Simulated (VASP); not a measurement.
# Relaxed cell of LuSb: a test of cutoff and mesh, part 2 of 2

How far does the relaxed cell of LuSb depend on cutoff and k mesh? The starting structure is a computed structure from the Materials Project.

VASP 6.6.1.

Results so far: reference 27.09 Å³ an atom; a cutoff of 170 eV 26.96 Å³ an atom; a 4×4×4 mesh 27.17 Å³ an atom.

**5. Relaxation with a cutoff of 600 eV**

Level of this step: PBEsol, 4f electrons in the core; plane waves and PAW (Lu_3, Sb) (VASP).

Against step 2 the input has ENCUT = 600. This run starts from the cell of an earlier relaxation, which isn't shown; the restart sets up the plane waves anew.

Input file INCAR:

```
SYSTEM = LuSb
PREC = Accurate
ENCUT = 600
EDIFF = 1E-06
NELM = 100
ISMEAR = 1
SIGMA = 0.1
LREAL = .FALSE.
ALGO = Normal
GGA = PS
NBANDS = 13
LORBIT = 11
LWAVE = .FALSE.
LCHARG = .FALSE.
KPAR = 2
IBRION = 2
NSW = 50
ISIF = 3
EDIFFG = -0.01
```

Input file POSCAR:

```
LuSb
1.0
    0.0000000000      3.0034246190      3.0034246190
    3.0034246190      0.0000000000      3.0034246190
    3.0034246190      3.0034246190      0.0000000000
Lu Sb
1 1
Direct
    0.0000000000      0.0000000000      0.0000000000
    0.5000000000      0.5000000000      0.5000000000
```

Input file KPOINTS:

```
Automatic mesh
0
Gamma
8 8 8
0 0 0
```

Potentials, in the order of the species: Lu_3 and Sb (PBE family, release 64).

On the command line:

```sh
$ mpirun -np 2 vasp_std
```

Log:

```text
[... set-up lines as in an earlier step ...]
 entering main loop
       N       E                     dE             d eps       ncg     rms          rms(c)
DAV:   1     0.420094332082E+02    0.42009E+02   -0.66840E+03  1131   0.117E+03
DAV:   2    -0.974098819634E+01   -0.51750E+02   -0.49184E+02  1284   0.392E+02
DAV:   3    -0.116638344191E+02   -0.19228E+01   -0.19058E+01  1109   0.531E+01
DAV:   4    -0.116810504085E+02   -0.17216E-01   -0.17188E-01  1220   0.369E+00
[...]
DAV:  10    -0.115197991847E+02   -0.26647E-05   -0.10905E-04  1310   0.799E-02    0.710E-02
DAV:  11    -0.115197950533E+02    0.41314E-05   -0.21854E-05  1345   0.650E-02    0.395E-03
DAV:  12    -0.115197950809E+02   -0.27565E-07   -0.68397E-07   442   0.680E-03
   1 F= -.11519795E+02 E0= -.11519721E+02  d E =-.115198E+02
[...]
reached required accuracy - stopping structural energy minimisation
```

The job ended after 21 s (2 MPI ranks of AMD EPYC 7R43, shared host; peak memory 0.37 GiB; 41 s of CPU time).

Parts of OUTCAR (step 5):

```text
  Total       -0.0011747     -0.0011747     -0.0011747      0.0000000     -0.0000000     -0.0000000
  in kB       -0.0347346     -0.0347346     -0.0347346      0.0000000     -0.0000000     -0.0000000
  external PRESSURE =      -0.0347346 kB  Pullay stress =       0.0000000 kB

 POSITION                                       TOTAL-FORCE (eV/Angst)
 -----------------------------------------------------------------------------------
      0.00000      0.00000      0.00000         0.000000      0.000000      0.000000
      3.00342      3.00342      3.00342        -0.000000      0.000000     -0.000000
 -----------------------------------------------------------------------------------
    total drift:                               -0.000000      0.000000      0.000000

  FREE ENERGIE OF THE ION-ELECTRON SYSTEM (eV)
  ---------------------------------------------------
  free  energy   TOTEN  =       -11.5197950809 eV

  energy  without entropy=      -11.5195726236  energy(sigma->0) =      -11.51972093

[... 2 parts as in an earlier step ...]

[... 2 further parts left out ...]
[key lines of the parts left out:]
E-fermi :   5.3254
```

With a cutoff of 600 eV the cell ends at 27.093 Å³ an atom, +0.00 % from the reference.

**6. Relaxation with a 12×12×12 mesh**

Against step 2 the input has a 12×12×12 mesh. This run starts from the cell of an earlier relaxation, which isn't shown; the restart sets up the plane waves anew.

Changes to INCAR since step 5:

```diff
@@ -2,3 +2,3 @@
 PREC = Accurate
-ENCUT = 600
+ENCUT = 450
 EDIFF = 1E-06
```

Input file POSCAR:

```
LuSb
1.0
    0.0000000000      3.0024004107      3.0024004107
    3.0024004107      0.0000000000      3.0024004107
    3.0024004107      3.0024004107      0.0000000000
Lu Sb
1 1
Direct
    0.0000000000      0.0000000000      0.0000000000
    0.5000000000      0.5000000000      0.5000000000
```

Input file KPOINTS:

```
Automatic mesh
0
Gamma
12 12 12
0 0 0
```

On the command line:

```sh
$ mpirun -np 2 vasp_std
```

Log:

```text
[... set-up lines as in an earlier step ...]
 entering main loop
       N       E                     dE             d eps       ncg     rms          rms(c)
DAV:   1     0.360191543457E+02    0.36019E+02   -0.58346E+03  2848   0.973E+02
DAV:   2    -0.101157262522E+02   -0.46135E+02   -0.43582E+02  3192   0.373E+02
DAV:   3    -0.116692440173E+02   -0.15535E+01   -0.15436E+01  2596   0.461E+01
DAV:   4    -0.116824916610E+02   -0.13248E-01   -0.13200E-01  3238   0.330E+00
[...]
DAV:  10    -0.115242630337E+02   -0.12460E-05   -0.13443E-04  3204   0.862E-02    0.792E-02
DAV:  11    -0.115242585133E+02    0.45204E-05   -0.24544E-05  3398   0.669E-02    0.833E-03
DAV:  12    -0.115242586000E+02   -0.86680E-07   -0.51892E-07  1091   0.825E-03
   1 F= -.11524259E+02 E0= -.11524305E+02  d E =-.115243E+02
[...]
reached required accuracy - stopping structural energy minimisation
```

Run time: 29 s. Hardware: 2 MPI ranks; peak memory 0.34 GiB; 55 s of CPU time.

From OUTCAR (step 6):

```text
  Total       -0.0010322     -0.0010322     -0.0010322      0.0000000     -0.0000000      0.0000000
  in kB       -0.0305527     -0.0305527     -0.0305527      0.0000000     -0.0000000      0.0000000
  external PRESSURE =      -0.0305527 kB  Pullay stress =       0.0000000 kB

 POSITION                                       TOTAL-FORCE (eV/Angst)
 -----------------------------------------------------------------------------------
      0.00000      0.00000      0.00000         0.000000      0.000000      0.000000
      3.00240      3.00240      3.00240        -0.000000      0.000000     -0.000000
 -----------------------------------------------------------------------------------
    total drift:                               -0.000000      0.000000      0.000000

  FREE ENERGIE OF THE ION-ELECTRON SYSTEM (eV)
  ---------------------------------------------------
  free  energy   TOTEN  =       -11.5242586000 eV

  energy  without entropy=      -11.5243964873  energy(sigma->0) =      -11.52430456

[... 1 part as in an earlier step ...]

[... 3 further parts left out ...]
[key lines of the parts left out:]
E-fermi :   5.2714
```

With a 12×12×12 mesh the cell ends at 27.065 Å³ an atom, -0.10 % from the reference.

**7. All runs side by side**

| run | volume (Å³/atom) | change (%) | pressure left (GPa) | core minutes |
| --- | --- | --- | --- | --- |
| reference | 27.091 | - | -0.01 | 1.32 |
| a cutoff of 170 eV | 26.962 | -0.48 | -0.04 | 0.373 |
| a 4×4×4 mesh | 27.168 | 0.28 | -0.01 | 0.533 |
| a cutoff of 600 eV | 27.093 | 0.0 | 0.0 | 2.2 |
| a 12×12×12 mesh | 27.065 | -0.1 | 0.0 | 2.83 |

Core minutes are wall time times ranks, summed over the relaxations behind a row (those for a bulk modulus apart), on shared hosts.

**8. Outcome**

| Property | Result |
| --- | --- |
| volume of the reference | 27.09 Å³/atom |
| volume against the reference, a cutoff of 170 eV | -0.48 % |
| volume against the reference, a 4×4×4 mesh | +0.28 % |
| volume against the reference, a cutoff of 600 eV | +0.00 % |
| volume against the reference, a 12×12×12 mesh | -0.10 % |

The volume moves most with a cutoff of 170 eV: -0.48 % against the reference (450 eV, 8×8×8 mesh). On finer settings it changes by +0.00 % with a cutoff of 600 eV and -0.10 % with a 12×12×12 mesh. The relaxations stop with up to 0.04 GPa left, which at a bulk modulus of 50 GPa, to name a scale, is 0.07 % of the volume. A cell that shrinks at the lower cutoff is the usual mark of Pulay stress, the error that a plane-wave basis makes when it is kept while the volume changes. Further runs on this material are not shown.

[Lines on the potential files, build, host, timing and source positions are cut from VASP's logs without a mark.]

[Logs are printed without paths, hosts, clocks, repeated set-up lines and the standing remarks that a program may print on its own settings, such as how far it seeks lower states.]

[Hosts, paths, dates, database ids (printed as entryN), source tags and the programs' standing remarks are cut or masked in the printed files.]
